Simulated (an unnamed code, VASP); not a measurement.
# La2O3 in two plane-wave programs

Wanted: the spread between two codes on one cell, functional and k mesh. Of the first pair: The structure shown is the start of the unnamed-code relaxation below; VASP solves that cell, so the two are compared at the walk's first step.

Method: plane waves, with VASP 6.6.1 beside it; LDA, in the unnamed code.

### Step 1. The structure

It takes space group P-3m1 (No. 164, trigonal). The conventional cell has a = 3.844 Å, b = 3.844 Å, c = 5.951 Å, α = 90.00°, β = 90.00°, γ = 120.00°. O has 4 La at 2.31 to 2.40 Å nearest. O has 6 La at 2.65 Å nearest. Nearest to La lie 7 O at 2.31 to 2.65 Å. Farther neighbours and most contacts between anions are not listed.

### Step 2. The unnamed code: relaxation, LDA

The unnamed code runs on its PAW soft_1 files.

The two programs are compared at the cell with which this relaxation starts, whose forces are those of its first step.

File input.yaml:

```yaml
crystal:
  lattice:
    - [3.8442754821, 0.0, 0.0]
    - [-1.922137741, 3.3292402266, 0.0]
    - [0.0, 0.0, 5.9507248157]
  atoms:
    - { symbol: O, position: [0.6666666667, 0.3333333333, 0.353388712] }
    - { symbol: O, position: [0.3333333333, 0.6666666667, 0.646611288] }
    - { symbol: O, position: [0.0, 0.0, 0.0] }
    - { symbol: La, position: [0.6666666667, 0.3333333333, 0.7560294706] }
    - { symbol: La, position: [0.3333333333, 0.6666666667, 0.2439705294] }
kpoints:
  mp_grid: { grid: [9, 9, 4] }
hamiltonian:
  xc: lda
  pseudopotentials: { kind: paw, paw: { folder: soft_1 }, xc_functional: pbe }
scf:
  occupations: { method: fixed }
output:
  forces: true
  stress: true
  eigenvalues: true
relax:
  adjacent_minimum: "off"
  f_tol: 0.001
  max_steps: 60
  cell: { stress_tol: 0.01, fix: [a, b, gamma] }
```

Run with:

```console
$ dft run input.yaml --threads 8 --pin off --max-ram 16384MiB --backend cpu --events-out ev --progress --plain --runs-dir out
```

Numbers of over 12 decimals in the logs are rounded to 6 here.

The program printed:

```text
Engine: dft, aarch64-unknown-linux-gnu
Pseudopotentials: kind: paw
Pseudopotential: O, paw, valence charge 6, recommended cutoff 420 eV (normal), soft_1/O.paw
Pseudopotential: La, paw, valence charge 11, recommended cutoff 420 eV (normal), soft_1/La.paw
Functional definition: SPW92
  exchange = slater_x
  correlation = pw_c
Crystal: 5 atoms, lattice volume = 76.160 Å³
Basis set: ecut = 420 eV, 1483 PW (Γ)
Bands: 25, of which v1, the nominal top of the filled ones, is band 20 counted from 1 (19 counted from 0)
Symmetry: 12 space group operations
Space group: P-3m1 (ITA 164), of the structure as read, at distance tolerance 4.2e-5 Å
k-points: 43 of 324
Non-local potential: O, projectors of the file, l = 0: 2, l = 1: 2, l = 2: 1
Non-local potential: La, projectors of the file, l = 0: 3, l = 1: 2, l = 2: 2, l = 3: 3
PAW form: soft (Blöchl's): semilocal exchange-correlation on the pseudo side does not see the compensation charge
PAW frozen core: O, regenerated for the run's functional, and the local potential with it (the file was generated under x = pbe(κ = 0.804, μ = 0.219515), c = pbe(β = 0.066725))
PAW frozen core: La, regenerated for the run's functional, and the local potential with it (the file was generated under x = pbe(κ = 0.804, μ = 0.219515), c = pbe(β = 0.066725))
PAW one-centre angular grid: O, 110 points (default); XC on 64 Gauss nodes
PAW one-centre angular grid: La, 590 points (default); XC on 64 Gauss nodes
Initial density: superposition of atomic densities (chi_scale 0.1, normalization cell, long waves kept (reshape's long-wave potential 0.03 eV rms))
Initial wavefunctions: pseudopotential atomic-orbital guess
Functional: x = slater, c = lda
SCF iter   1: F=—  HF=-13829.016998 eV  |F-HF|=—  |Δ(HF+E_count)|=         —  Δρ=6.95e-2  dr2=3.48e0  ethr=3.10e-3  ⟨swp⟩=4.0  Hψ=4298  notcnv=0  defer=73
preconditioner: auto → Resta (q_TF=auto, 2.451 Å⁻¹)  ε∞=5.7  [insulator: Δε(μ)=2.981 eV  Ē_g=11.714 eV  n_scr=22 (ndim 8)  ℏωp=25.5 eV  f_vac=0.000  ε∞_Penn≈5.7]
SCF iter   2: F=—  HF=-13828.454943 eV  |F-HF|=—  |Δ(HF+E_count)|=   5.62e-1  Δρ=3.21e-2  dr2=9.54e-1  ethr=3.10e-3  ⟨swp⟩=4.8  Hψ=2749  notcnv=0  defer=75
SCF iter   3: F=—  HF=-13828.336990 eV  |F-HF|=—  |Δ(HF+E_count)|=   1.18e-1  Δρ=1.59e-2  dr2=2.62e-1  ethr=2.39e-3  ⟨swp⟩=2.1  Hψ=1700  notcnv=0  defer=102
SCF iter   4: F=—  HF=-13828.295466 eV  |F-HF|=—  |Δ(HF+E_count)|=   4.15e-2  Δρ=5.21e-3  dr2=2.78e-2  ethr=6.55e-4  ⟨swp⟩=4.2  Hψ=2087  notcnv=0  defer=118
SCF iter   5: F=—  HF=-13828.292093 eV  |F-HF|=—  |Δ(HF+E_count)|=   3.37e-3  Δρ=3.55e-3  dr2=8.94e-3  ethr=6.96e-5  ⟨swp⟩=4.7  Hψ=2015  notcnv=0  defer=125
SCF iter   6: F=—  HF=-13828.290818 eV  |F-HF|=—  |Δ(HF+E_count)|=   1.27e-3  Δρ=9.16e-4  dr2=6.67e-4  ethr=2.23e-5  ⟨swp⟩=2.4  Hψ=1539  notcnv=0  defer=124
SCF iter   7: F=—  HF=-13828.291037 eV  |F-HF|=—  |Δ(HF+E_count)|=   2.19e-4  Δρ=1.66e-4  dr2=2.44e-5  ethr=1.67e-6  ⟨swp⟩=2.7  Hψ=1694  notcnv=0  defer=124
SCF iter   8: F=—  HF=-13828.291042 eV  |F-HF|=—  |Δ(HF+E_count)|=   5.44e-6  Δρ=2.82e-5  dr2=7.45e-7  ethr=6.11e-8  ⟨swp⟩=2.3  Hψ=1755  notcnv=0  defer=121
SCF iter   9: F=-13828.291042 eV  HF=-13828.291042 eV  |F-HF|=5.16e-9  |Δ(HF+E_count)|=   1.65e-8  Δρ=4.66e-6  dr2=1.87e-8  ethr=2.50e-10  ⟨swp⟩=17.8  Hψ=7954  notcnv=0
SCF 1 converged in 9 iterations: F = -13828.291042 eV  dr2 = 1.87e-8
  greatest PAW one-centre occupation: 0.972 electrons in one spin orbital (limit 2), on the La atom at site 4 (counted from 0), in its partial waves of l = 0
relax step   1: F+E_penalty+E_count = -13828.29104221 eV  Δ(F+E_penalty+E_count) = +0.000e0 eV  max|allowed force component| = 1.300e-1 eV/Å  Δτ_max = 0.0000 Å  P = +3.480 GPa  Ω = 76.160 Å³  fix = [a, b, gamma]  reactions: a +4.141, b +4.141 GPa  (9 SCF iters, dr2 threshold 1.00e-7 eV, accepted)
[...]
relax step   9: F+E_penalty+E_count = -13828.29838722 eV  Δ(F+E_penalty+E_count) = -1.883e-4 eV  max|allowed force component| = 8.584e-5 eV/Å  Δτ_max = 0.0000 Å  P = +1.713 GPa  Ω = 77.186 Å³  fix = [a, b, gamma]  reactions: a +2.564, b +2.564 GPa  stress off target by 1.04e-2 GPa on what of the cell is left free  SCF on the basis re-selected at this cell (its energy is not comparable with the rows above)  (7 SCF iters)
[...]
relax step  10: F+E_penalty+E_count = -13828.29837482 eV  Δ(F+E_penalty+E_count) = +1.240e-5 eV  max|allowed force component| = 2.265e-6 eV/Å  Δτ_max = 0.0000 Å  P = +1.705 GPa  Ω = 77.191 Å³  energy of the carried Pulay correction = -1.257e-5 eV  fix = [a, b, gamma]  reactions: a +2.558, b +2.558 GPa  (5 SCF iters, dr2 threshold 2.68e-10 eV, accepted)
[...]
relax step  11: F+E_penalty+E_count = -13828.29837482 eV  Δ(F+E_penalty+E_count) = -9.823e-11 eV  max|allowed force component| = 2.370e-6 eV/Å  Δτ_max = 0.0000 Å  P = +1.705 GPa  Ω = 77.191 Å³  fix = [a, b, gamma]  reactions: a +2.558, b +2.558 GPa  stress off target by 6.33e-4 GPa on what of the cell is left free  SCF on the basis re-selected at this cell (its energy is not comparable with the rows above)  (5 SCF iters)
basis re-selected at this cell: Δ(F+E_penalty+E_count) = -9.823e-11 eV, ΔP = +0.000 GPa vs the last step (what re-selecting the basis moved, of the pressure what is left beyond the Pulay correction that the steps carried, after the strain that the cell walked since its last selection, with what the two solves' SCF thresholds leave and, on support functions, any second-order correction that the steps lacked; it is no  [...]
SCF converged after 5 iterations
Free energy (F): -13828.298375 eV
Harris-Foulkes:  -13828.298375 eV  (|F-HF|=3.64e-12)
Internal energy: -13828.298375 eV  (E = F + TS)
E sigma→0 (E₀):  -13828.298375 eV
Fermi energy:    10.087878 eV
--- Per-component energies (eV) ---
  E_band       = 11.366109
  E_kinetic    = 883.687881
  E_local      = -1430.697862  (includes V_loc(G=0)·N_el)
  E_nonlocal   = 344.702678
  E_hartree    = 533.847005
  E_xc         = -500.067154
  E_vxc        = -567.837512  (∫ρ·V_xc dr)
  E_paw        = -10943.407347  (= ΣΔE_a)
  E_vpaw       = -286.185449  (= ΣTr[D̂ρ^β])
  E_aug_tail   = 0.002339  (compensation charges beyond the density's cutoff)
  E_ewald      = -2717.300332
  E_core_change = 0.934417  (= ΣΔE_core)
  E_smearing   = -0.000000  (= −TS)
  E_closure    = 0.000000  (closes the sum)
  Σ components = -13828.298375   (vs F -13828.298375, Δ=0.00e0)
--- Forces (eV/Å), atoms counted from 1 ---
  atom   1  O      0.00000000     0.00000000     0.00000237
  atom   2  O     -0.00000000    -0.00000000    -0.00000237
  atom   3  O      0.00000000     0.00000000     0.00000000
  atom   4  La    -0.00000000    -0.00000000     0.00000070
  atom   5  La     0.00000000     0.00000000    -0.00000070
  max |Σ_I F_I| component: 5.09e-17 eV/Å
--- Stress (GPa, compression-positive) ---
        2.557582      -0.000000       0.000000
       -0.000000       2.557582      -0.000000
        0.000000      -0.000000       0.000633
  P = ⅓ Tr σ = 1.7053 GPa (17.053 kbar)
--- Band table (eV; the first three rows and the last of 43) ---
  k-point 0: bands = [... 16 lower, 8.1894, 9.5638, 9.5638, 9.8702, 14.3690, 14.6990, 14.6990, 15.4296, ... 1 higher]
  k-point 1: bands = [... 16 lower, 8.6100, 9.5508, 9.6168, 9.6168, 14.5205, 14.7815, 14.7815, 15.3874, ... 1 higher]
  k-point 2: bands = [... 16 lower, 8.9984, 9.0749, 9.6781, 9.6781, 14.8073, 14.8590, 14.8590, 15.1017, ... 1 higher]
  k-point 42: bands = [... 16 lower, 9.4966, 9.7237, 9.7237, 9.8980, 14.3132, 14.9625, 15.0904, 15.0904, ... 1 higher]
--- Relaxed structure (8 steps of the walk, 7 accepted, 3 SCFs on fresh bases) ---
  F+E_penalty+E_count = -13828.29837482 eV   max|allowed force component| = 2.370e-6 eV/Å   (the final SCF, on the basis selected at the relaxed cell)
  cell:  # Å, volume = 77.1912 Å³
    - [3.844275, -2.8867584108631088e-11, 0]
    - [-1.922138, 3.329240, 0]
    - [0, 0, 6.031260]
  atoms:
    - { symbol: O, position: [0.666667, 0.333333, 0.355547] }
    - { symbol: O, position: [0.333333, 0.666667, 0.644453] }
    - { symbol: O, position: [0, 0, 0.0] }
    - { symbol: La, position: [0.666667, 0.333333, 0.755427] }
    - { symbol: La, position: [0.333333, 0.666667, 0.244573] }
```

Run time: 19 s. Hardware: 8 threads of Arm Neoverse N1, shared host; peak memory 0.5 GiB.

Reading the cycles: dr2 is the Hartree energy of the density residual (eV), the measure of convergence; HF is the Harris–Foulkes estimate of the energy, which meets the free energy F at convergence.

### Step 3. VASP: single point, LDA, start cell, pair 1

The same cell, functional (in two slightly different forms) and mesh now go to VASP, with its own data sets.

Lines of VASP's logs that name or quote its potential files are left out.

File INCAR:

```
SYSTEM = La2O3
PREC = Accurate
ENCUT = 520
EDIFF = 1E-06
NELM = 200
ISMEAR = 0
SIGMA = 0.01
LREAL = .FALSE.
ALGO = Normal
GGA = CA
NBANDS = 26
LASPH = .TRUE.
LORBIT = 11
LWAVE = .FALSE.
LCHARG = .FALSE.
ISIF = 2
GGA_COMPAT = .FALSE.
EFERMI = MIDGAP
LMAXMIX = 6
KPAR = 2
```

File POSCAR:

```
La2O3
1.0
    3.8442750000      0.0000000000      0.0000000000
   -1.9221380000      3.3292400000      0.0000000000
    0.0000000000      0.0000000000      5.9507250000
O La
3 2
Direct
    0.6666668901      0.3333334335      0.3533887047
    0.3333333700      0.6666665665      0.6466112953
    0.0000000000      0.0000000000      0.0000000000
    0.6666668901      0.3333334335      0.7560293914
    0.3333333700      0.6666665665      0.2439704406
```

File KPOINTS:

```
Automatic mesh
0
Gamma
9 9 4
0 0 0
```

PAW data sets: O and La (LDA family, release 64).

Run with:

```console
$ mpirun -np 2 vasp_std
```

The program printed:

```text
[banner, memory and clock lines left out]
running    2 mpi-ranks, on    1 nodes
 distrk:  each k-point on    1 cores,    2 groups
 distr:  one band on    1 cores,    1 groups

 POSCAR found type information on POSCAR O La
 POSCAR found :  2 types and       5 ions
 LDA part: xc-table for (Slater(with rela. corr.)+CA(PZ))
 , standard interpolation
 POSCAR, INCAR and KPOINTS ok, starting setup
 FFT: planning ... GRIDC
 FFT: planning ... GRID_SOFT
 FFT: planning ... GRID
 WAVECAR not read
 entering main loop
       N       E                     dE             d eps       ncg     rms          rms(c)
DAV:   1     0.462909553790E+03    0.46291E+03   -0.15558E+04  2332   0.241E+03
DAV:   2     0.864282552056E+02   -0.37648E+03   -0.36559E+03  3092   0.383E+02
DAV:   3    -0.342920714520E+02   -0.12072E+03   -0.11793E+03  3862   0.204E+02
DAV:   4    -0.504845736370E+02   -0.16193E+02   -0.16163E+02  3800   0.818E+01
DAV:   5    -0.514480566856E+02   -0.96348E+00   -0.96291E+00  3816   0.232E+01    0.151E+01
DAV:   6    -0.461028946021E+02    0.53452E+01   -0.47708E+01  3584   0.413E+01    0.782E+00
DAV:   7    -0.459738942184E+02    0.12900E+00   -0.52098E+00  4360   0.226E+01    0.370E+00
DAV:   8    -0.458944768032E+02    0.79417E-01   -0.59229E-01  3872   0.634E+00    0.124E+00
DAV:   9    -0.458762870159E+02    0.18190E-01   -0.85507E-02  3952   0.232E+00    0.369E-01
DAV:  10    -0.458769612536E+02   -0.67424E-03   -0.26811E-02  3888   0.114E+00    0.178E-01
DAV:  11    -0.458771437483E+02   -0.18249E-03   -0.71124E-03  4144   0.634E-01    0.116E-01
DAV:  12    -0.458770270787E+02    0.11667E-03   -0.21270E-03  3752   0.291E-01    0.352E-02
DAV:  13    -0.458770505178E+02   -0.23439E-04   -0.62787E-04  3920   0.170E-01    0.320E-02
DAV:  14    -0.458770315235E+02    0.18994E-04   -0.13773E-04  3928   0.101E-01    0.477E-03
DAV:  15    -0.458770324461E+02   -0.92263E-06   -0.88322E-06  3296   0.225E-02
   1 F= -.45877032E+02 E0= -.45877032E+02  d E =0.000000E+00
```

Parts of OUTCAR (step 3):

```text
ion  position               nearest neighbor table
   1  0.667  0.333  0.353-   5 2.31   5 2.31   5 2.31   4 2.40
   2  0.333  0.667  0.647-   4 2.31   4 2.31   4 2.31   5 2.40
   3  0.000  0.000  0.000-   5 2.65   5 2.65   4 2.65   4 2.65   5 2.65   4 2.65
   4  0.667  0.333  0.756-   2 2.31   2 2.31   2 2.31   1 2.40   3 2.65   3 2.65   3 2.65   5 3.65
                             5 3.65   5 3.65
   5  0.333  0.667  0.244-   1 2.31   1 2.31   1 2.31   2 2.40   3 2.65   3 2.65   3 2.65   4 3.65
                             4 3.65   4 3.65

  LATTYP: Found a hexagonal cell.
 ALAT       =     3.8442750000
 C/A-ratio  =     1.5479446710

 Subroutine GETGRP returns: Found 12 space group operations
 (whereof 12 operations were pure point group operations)

The static configuration has the point symmetry D_3d.

 Found     43 irreducible k-points:

   k-points           NKPTS =     43   k-points in BZ     NKDIM =     43   number of bands    NBANDS=     26

   dimension x,y,z NGX =    30 NGY =   30 NGZ =   48
   dimension x,y,z NGXF=    60 NGYF=   60 NGZF=   96

   ENCUT  =  520.0 eV  38.22 Ry    6.18 a.u.   7.15  7.15 11.06*2*pi/ulx,y,z

   NELECT =      40.0000    total number of electrons

 k-points in reciprocal lattice and weights: Automatic mesh
   0.00000000  0.00000000  0.00000000       0.003
   0.11111111  0.00000000  0.00000000       0.019
   0.22222222  0.00000000  0.00000000       0.019
   0.33333333  0.00000000  0.00000000       0.019
   0.44444444  0.00000000  0.00000000       0.019
   0.11111111  0.11111111  0.00000000       0.019
   0.22222222  0.11111111  0.00000000       0.037
   0.33333333  0.11111111  0.00000000       0.037
   0.44444444  0.11111111  0.00000000       0.019
[...]
0.33333333  0.22222222  0.50000000       0.037
   0.33333333  0.33333333  0.50000000       0.006

 average (electrostatic) potential at core
       1 -67.5936       2 -67.5936       3 -67.0781       4 -93.9996       5 -93.9996

 E-fermi :   8.2865

 k-point     1 :       0.0000    0.0000    0.0000
  band No.  band energies     occupation
    ...
     16       4.1727      2.00000
     17       4.5089      2.00000
     18       5.8967      2.00000
     19       5.8967      2.00000
     20       6.1816      2.00000
     21      10.7326      0.00000
     22      10.9896      0.00000
     23      10.9896      0.00000
     24      11.8807      0.00000
     25      11.9892      0.00000
    ...

 k-point     2 :       0.1111    0.0000    0.0000
  band No.  band energies     occupation
    ...
     16       4.2286      2.00000
     17       4.9227      2.00000
     18       5.7069      2.00000
     19       5.8979      2.00000
     20       6.1335      2.00000
     21      10.8363      0.00000
     22      11.0187      0.00000
     23      11.0993      0.00000
     24      11.8645      0.00000
     25      11.9359      0.00000
    ...

 k-point     3 :       0.2222    0.0000    0.0000
  band No.  band energies     occupation
    ...
     16       4.4886      2.00000
     17       5.2691      2.00000
     18       5.4072      2.00000
     19       5.9466      2.00000
     20       6.1070      2.00000
     21      10.6841      0.00000
     22      11.1190      0.00000
     23      11.3597      0.00000
     24      11.8833      0.00000
     25      11.8833      0.00000
    ...

  Total        1.9429630      1.9429632      0.9939490     -0.0000003      0.0000000     -0.0000000
  in kB       40.8738631     40.8738678     20.9095779     -0.0000061      0.0000000     -0.0000000
  external PRESSURE =      34.2191029 kB  Pullay stress =       0.0000000 kB

  energy-cutoff  :      520.00
  volume of cell :       76.16
      direct lattice vectors                 reciprocal lattice vectors
     3.844275000  0.000000000  0.000000000     0.260127072  0.150184466  0.000000000
    -1.922138000  3.329240000  0.000000000     0.000000000  0.300368853  0.000000000
     0.000000000  0.000000000  5.950725000     0.000000000  0.000000000  0.168046751

 POSITION                                       TOTAL-FORCE (eV/Angst)
 -----------------------------------------------------------------------------------
      1.92214      1.10975      2.10292         0.000000     -0.000000      0.068699
      0.00000      2.21949      3.84781        -0.000000      0.000000     -0.068699
      0.00000      0.00000      0.00000        -0.000000     -0.000000      0.000000
      1.92214      1.10975      4.49892         0.000000     -0.000000      0.138937
      0.00000      2.21949      1.45180         0.000000      0.000000     -0.138937
 -----------------------------------------------------------------------------------
    total drift:                               -0.002307     -0.000000      0.001155

  FREE ENERGIE OF THE ION-ELECTRON SYSTEM (eV)
  ---------------------------------------------------
  free  energy   TOTEN  =       -45.8770324461 eV

  energy  without entropy=      -45.8770324461  energy(sigma->0) =      -45.87703245

 total charge
# of ion       s       p       d       f       tot
--------------------------------------------------
    1        1.564   3.470   0.000   0.000   5.034
    2        1.564   3.470   0.000   0.000   5.034
    3        1.547   3.389   0.000   0.000   4.936
    4        2.041   5.693   0.715   0.284   8.733
    5        2.041   5.693   0.715   0.284   8.733
--------------------------------------------------
tot          8.758  21.714   1.429   0.567  32.469

[... 3 further parts left out ...]
```

The run ends at a pressure of 3.42 GPa, with forces up to 0.14 eV/Å.

### Step 4. Differences

Known differences besides the potentials themselves: the two LDA forms differ slightly; fixed occupations in the unnamed code, narrow Gaussian smearing in VASP; the cutoff is 420 eV in the unnamed code and 520 eV in VASP; VASP's log shows a relativistic correction to its local exchange, the unnamed code's none. Total energies have different zeros and are not compared.

Forces (eV/Å; atoms numbered as in POSCAR):

```csv
atom,"unnamed code x, y, z","VASP x, y, z"
O1,"0.000, 0.000, 0.068","0.000, 0.000, 0.069"
O2,"0.000, 0.000, -0.068","0.000, 0.000, -0.069"
O3,"0.000, 0.000, 0.000","0.000, 0.000, 0.000"
La4,"0.000, 0.000, 0.130","0.000, 0.000, 0.139"
La5,"0.000, 0.000, -0.130","0.000, 0.000, -0.139"
```

The forces differ by 3.3 meV/Å r.m.s., which is 5.8 % of the r.m.s. force of 0.057 eV/Å (both taken over all components).

### Step 5. The unnamed code: relaxation, LDA

This run makes the geometry at which the two programs are then compared. The cell compared in this pair holds 77.19 Å³, against 76.16 Å³ for the pair before.

The structure compared here is the end of the unnamed-code relaxation.

This is the run of step 2 again, met here at its other cell.

(Continued in part 2 of 2.)

[Lines on the potential files, build, host, timing and source positions are cut from VASP's logs without a mark.]

[Logs are printed without paths, hosts, clocks, repeated set-up lines and the standing remarks that a program may print on its own settings, such as how far it seeks lower states.]

[Hosts, paths, dates, database ids (printed as entryN), source tags and the programs' standing remarks are cut or masked in the printed files.]

[VASP runs that did not converge can be left out without a line of their own.]
